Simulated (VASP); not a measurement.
# PbO (PbO monolayer (from Pca2_1)) in VASP: single point with PBE

Aim: the single point of PbO (PbO monolayer (from Pca2_1)) with PBE.

Everything below comes from runs of VASP 6.6.1. Logs are shortened: lines on timing, memory, paths and dates and some standing lists are left out, and cuts for length are marked.

## Step 1: The cell of the first run

The cell holds a slab with vacuum, 8 atoms: a = 5.227 Å, b = 5.738 Å, c = 15.000 Å, α = 90.00°, β = 90.00°, γ = 90.00°.

## Step 2: Single point, PBE

INCAR reads:

```
PREC = Accurate
ENCUT = 520
EDIFF = 1E-6
ISMEAR = 0
SIGMA = 0.01
LREAL = F
LASPH = T
NELM = 60
ALGO = Normal
ISIF = 2
LWAVE = F
LCHARG = T
GGA = PE
LELF = T
LVHAR = T
NBANDS = 50
```

KPOINTS reads:

```
regular mesh
0
Gamma
  4 4 1
```

POSCAR reads:

```
PbO
1.0
    5.2270381080      0.0000000000      0.0000000000
    0.0000000000      5.7383084534      0.0000000000
    0.0000000000      0.0000000000     15.0000000000
Pb O
4 4
Direct
   -0.0141512716     -0.0013684530      0.4115372001
    0.9858487284      0.4986315470      0.5884627999
    0.4858487284      0.9495304530      0.5884627999
    0.4858487284      0.4495304530      0.4115372001
    0.8995852716      0.3733434623      0.4497302098
    0.8995852716      0.8733434623      0.5502697902
    0.3995852716      0.0748185377      0.4497302098
    0.3995852716      0.5748185377      0.5502697902
```

Potentials or basis: VASP PAW PBE potentials, release 64 (Pb_d, O).

Command:

```console
cat potpaw_PBE.64/Pb_d/POTCAR potpaw_PBE.64/O/POTCAR > POTCAR
mpirun -np 1 vasp_std > vasp.out
```

OUTCAR:

```text
PREC = Accurate
   ENCUT = 520
   EDIFF = 1E-6
   ISMEAR = 0
   LREAL = F
   LASPH = T
   NELM = 60
   ISIF = 2
   GGA = PE

 ion  position               nearest neighbor table
   1  0.986  0.999  0.412-   6 2.25   5 2.27   7 2.28   4 3.68   4 3.68   3 3.74   3 3.74   2 3.91
                             2 3.91   4 4.09   4 4.09
   2  0.986  0.499  0.588-   5 2.25   6 2.27   8 2.28   3 3.68   3 3.68   4 3.74   4 3.74   1 3.91
                             1 3.91   3 4.09   3 4.09
   3  0.486  0.950  0.588-   7 2.25   8 2.27   6 2.28   2 3.68   2 3.68   1 3.74   1 3.74   4 3.91
                             4 3.91   2 4.09   2 4.09
   4  0.486  0.450  0.412-   8 2.25   7 2.27   5 2.28   1 3.68   1 3.68   2 3.74   2 3.74   3 3.91
                             3 3.91   1 4.09   1 4.09
   5  0.900  0.373  0.450-   2 2.25   1 2.27   4 2.28
   6  0.900  0.873  0.550-   1 2.25   2 2.27   3 2.28
   7  0.400  0.075  0.450-   3 2.25   4 2.27   1 2.28
   8  0.400  0.575  0.550-   4 2.25   3 2.27   2 2.28

  LATTYP: Found a simple orthorhombic cell.
 ALAT       =     5.2270381080
 B/A-ratio  =     1.0978126302
 C/A-ratio  =     2.8696940198

  Lattice vectors:

 A1 = (   5.2270381080,   0.0000000000,   0.0000000000)
 A2 = (   0.0000000000,   5.7383084534,   0.0000000000)
 A3 = (   0.0000000000,   0.0000000000,  15.0000000000)

Analysis of symmetry for initial positions (statically):
=====================================================================
 Subroutine PRICEL returns:
 Original cell was already a primitive cell.

 Routine SETGRP: Setting up the symmetry group for a
 simple orthorhombic supercell.

 Subroutine GETGRP returns: Found  4 space group operations
 (whereof  1 operations were pure point group operations)
 out of a pool of  8 trial point group operations.

The static configuration has the point symmetry C_1 .
 The point group associated with its full space group is C_2v.

Analysis of symmetry for dynamics (positions and initial velocities):
=====================================================================
 Subroutine PRICEL returns:
 Original cell was already a primitive cell.

 Routine SETGRP: Setting up the symmetry group for a
 simple orthorhombic supercell.

 Subroutine GETGRP returns: Found  4 space group operations
 (whereof  1 operations were pure point group operations)
 out of a pool of  8 trial point group operations.

The dynamic configuration has the point symmetry C_1 .
 The point group associated with its full space group is C_2v.

 Subroutine INISYM returns: Found  4 space group operations
[... 100 lines left out ...]
   ISYM   =      2    0-nonsym 1-usesym 2-fastsym
   POTIM  = 0.5000    time-step for ionic-motion
   TEBEG  =    0.0;   TEEND  =   0.0 temperature during run
   PSTRESS=    0.0 pullay stress
   NELECT =      80.0000    total number of electrons
   NUPDOWN=      -1.0000    fix difference up-down
   EMIN   =  10.00;   EMAX   =-10.00  energy-range for DOS
   EFERMI =   0.00;   METHOD = LEGACY
   ISMEAR =     0;   SIGMA  =   0.01  broadening in eV -4-tet -1-fermi 0-gaus
   EFERMI_NEDOS =   21; number of points for ismear=-14 and -15
   IALGO  =     38    algorithm
   IMIX   =      4    mixing-type and parameters
     AMIX     =   0.40;   BMIX     =  1.00
     AMIX_MAG =   1.60;   BMIX_MAG =  1.00
  volume/ion in A,a.u.               =      56.24       379.52
  Fermi-wavevector in a.u.,A,eV,Ry     =   0.920579  1.739643 11.530479  0.847466
  Thomas-Fermi vector in A             =   2.045900
   LORBIT       =      0    0 simple, 1 ext, 2 COOP (PROOUT), +10 PAW based schemes
   GGA     = PE    functional components
   LHFCALC =     F    Hartree Fock is set to
   AEXX    =    0.0000 exact exchange contribution
   IVDW    =     0    specifies the selected vdW correction
   LEPSILON=     F    determine dielectric tensor
   LRPA    =     F    only Hartree local field effects (RPA)
 non-spin polarized calculation
 Gauss-broadening in eV      SIGMA  =   0.01
  energy-cutoff  :      520.00
  volume of cell :      449.92
 maximum number of plane-waves:     12173
 NGX is ok and might be reduce to    40
   NGX = 19   NGY = 21   NGZ = 55

 number of electron      80.0000011 magnetization

 Free energy of the ion-electron system (eV)
  ---------------------------------------------------
  ext. energy  EPLUGINS =         0.00000000
  ---------------------------------------------------
  free energy    TOTEN  =       -42.85419872 eV

  energy without entropy =      -42.85419872  energy(sigma->0) =      -42.85419872

 E-fermi :  -1.5690     XC(G=0):  -4.3237

 val. band max:       -1.6246630361   @ k =   0.0000   0.0000   0.0000
 cond. band min:       1.3875829293   @ k =   0.5000   0.5000   0.0000
 fundamental gap:      3.0122459654
 Fermi energy:        -1.5690249254

 k-point     1 :       0.0000    0.0000    0.0000
  band No.  band energies     occupation
      1     -18.8342      2.00000
      2     -18.7736      2.00000
      3     -18.7709      2.00000
      4     -18.7220      2.00000
      5     -16.9324      2.00000
      6     -16.9066      2.00000
[... 466 lines left out ...]
     49       5.2371      0.00000
     50       5.2371      0.00000

------------------------ aborting loop because EDIFF is reached ----------------------------------------

  FORCE on cell =-STRESS in cart. coord.  units (eV):
  Direction    XX          YY          ZZ          XY          YZ          ZX
  --------------------------------------------------------------------------------------
  -------------------------------------------------------------------------------------
  Total        0.0188982      0.0234825      0.0852891      0.0000000      0.0000000      0.0000000
  in kB        0.0672977      0.0836225      0.3037199      0.0000000      0.0000000      0.0000000
  external PRESSURE =       0.1515467 kB  Pullay stress =       0.0000000 kB

 VOLUME and BASIS-vectors are now :
 -----------------------------------------------------------------------------
  energy-cutoff  :      520.00
  volume of cell :      449.92
      direct lattice vectors                 reciprocal lattice vectors
     5.227038108  0.000000000  0.000000000     0.191312935  0.000000000  0.000000000
     0.000000000  5.738308453  0.000000000     0.000000000  0.174267384  0.000000000
     0.000000000  0.000000000 15.000000000     0.000000000  0.000000000  0.066666667

 POSITION                                       TOTAL-FORCE (eV/Angst)
 -----------------------------------------------------------------------------------
      5.15307      5.73046      6.17306        -0.013572     -0.015960     -0.040440
      5.15307      2.86130      8.82694        -0.013572     -0.015960      0.040440
      2.53955      5.44870      8.82694        -0.013572      0.015960      0.040440
      2.53955      2.57954      6.17306        -0.013572      0.015960     -0.040440
      4.70217      2.14236      6.74595         0.013572      0.005307     -0.007383
      4.70217      5.01151      8.25405         0.013572      0.005307      0.007383
      2.08865      0.42933      6.74595         0.013572     -0.005307     -0.007383
      2.08865      3.29849      8.25405         0.013572     -0.005307      0.007383
 -----------------------------------------------------------------------------------
    total drift:                               -0.000704      0.000005     -0.000004

  FREE ENERGIE OF THE ION-ELECTRON SYSTEM (eV)
  ---------------------------------------------------
  free  energy   TOTEN  =       -42.8541987248 eV

  energy  without entropy=      -42.8541987248  energy(sigma->0) =      -42.85419872
```

OSZICAR:

```text
N       E                     dE             d eps       ncg     rms          rms(c)
DAV:   1     0.926251596886E+03    0.92625E+03   -0.35409E+04   940   0.142E+03
DAV:   2     0.110706809404E+03   -0.81554E+03   -0.77794E+03   988   0.401E+02
DAV:   3    -0.443267322109E+02   -0.15503E+03   -0.15213E+03  1296   0.203E+02
DAV:   4    -0.526079227413E+02   -0.82812E+01   -0.82095E+01  1072   0.514E+01
[... 13 lines left out ...]
DAV:  18    -0.428541838088E+02   -0.11121E-03   -0.16267E-05   800   0.219E-02    0.178E-03
DAV:  19    -0.428541936966E+02   -0.98878E-05   -0.23740E-06   856   0.109E-02    0.184E-03
DAV:  20    -0.428541965019E+02   -0.28053E-05   -0.37623E-07   666   0.457E-03    0.783E-04
DAV:  21    -0.428541986061E+02   -0.21042E-05   -0.28134E-07   636   0.510E-03    0.184E-04
DAV:  22    -0.428541987248E+02   -0.11869E-06   -0.10601E-07   708   0.219E-03
   1 F= -.42854199E+02 E0= -.42854199E+02  d E =-.126849E-16
```

Wall time 3.7 min (1 thread of AMD EPYC 9R45 (Zen 5), shared host); peak memory 0.53 GiB.

Results:

| Property | Result |
| --- | --- |
| Free energy | -42.8542 eV |
| Largest force | 0.046 eV/Å |
| Band gap on the k mesh | 3.01 eV, indirect (least direct gap 3.19 eV) |

Forces on the atoms (eV/Å):
```
Pb  -0.014 -0.016 -0.040
Pb  -0.014 -0.016  0.040
Pb  -0.014  0.016  0.040
Pb  -0.014  0.016 -0.040
O    0.014  0.005 -0.007
O    0.014  0.005  0.007
O    0.014 -0.005 -0.007
O    0.014 -0.005  0.007
```

Caveat: spin-orbit coupling is left out, which moves the levels of the heavy elements.
